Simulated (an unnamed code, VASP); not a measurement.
## Two plane-wave programs on MgPd

Contents of INCAR:

```
SYSTEM = MgPd
  PREC = Accurate
  ENCUT = 520
  EDIFF = 1E-6
  ISMEAR = 0
  SIGMA = 0.1
  LREAL = .False.
  LASPH = .True.
  NELM = 100
  ALGO = Fast
  ISIF = 2
  LWAVE = .False.
  LCHARG = .False.
  GGA = PE
  NBANDS = 13
```

Contents of KPOINTS:

```
Automatic mesh
0
Gamma
  6 6 6
  0 0 0
```

POSCAR

```
MgPd
1.0
    3.1600000000      0.0000000000      0.0000000000
    0.0000000000      3.1600000000      0.0000000000
    0.0000000000      0.0000000000      3.1600000000
Mg Pd
1 1
Direct
    0.0000000000      0.0000000000      0.0000000000
    0.5000000000      0.5000000000      0.5000000000
```

Input for the unnamed code:

```yaml
crystal:
  lattice:
    - [3.16, 0.0, 0.0]
    - [0.0, 3.16, 0.0]
    - [0.0, 0.0, 3.16]
  atoms:
    - { symbol: Mg, position: [0.0, 0.0, 0.0] }
    - { symbol: Pd, position: [0.5, 0.5, 0.5] }
basis:
  ecutwfc: 420
kpoints:
  mp_grid: { grid: [6, 6, 6] }
hamiltonian:
  xc: pbe
scf:
  occupations: { method: gaussian, width: 0.1 }
output:
  forces: true
  stress: true
  eigenvalues: true
```

Alike in both runs: task single point; functional PBE; k mesh 6 × 6 × 6; occupations gaussian, width 0.1 eV; no spin polarisation.

|  | VASP | unnamed code |
| --- | --- | --- |
| version | VASP 6.6.1 | unnamed code |
| potentials or method | VASP PAW PBE potentials, release 64 (Mg, Pd) | scalar-relativistic, plane waves, PAW |
| plane-wave cutoff (eV) | 520 | 420 |
| valence electrons in the cell | 12 | 28 |

```csv
,VASP,unnamed code,unnamed code less VASP
gap on the k mesh at the Fermi level (eV),none,none,-
pressure (GPa),3.0,3.1,+0.12
```

A gap of «none» marks a metal or a gap that the smearing closes. The two sets of potentials don't hold the same shells in valence.

Cost of the runs:

|  | unnamed code | VASP |
| --- | --- | --- |
| wall time | 1.5 s | not given |
| run on | 1 thread | 1 core |
| processor | Arm Neoverse V1 | Intel Xeon 6975P-C (Granite Rapids) |
| launch command | `dft run input.yaml --threads 1 --pin off --max-ram 2560MiB --backend cpu --events-out ev --progress --plain --runs-dir out` | `mpirun -np 1 vasp_std > vasp.out` |

Each time is that of a single run on a host shared with other jobs, which can slow it. A time includes anything else that the run computed. The unnamed code was a development build.
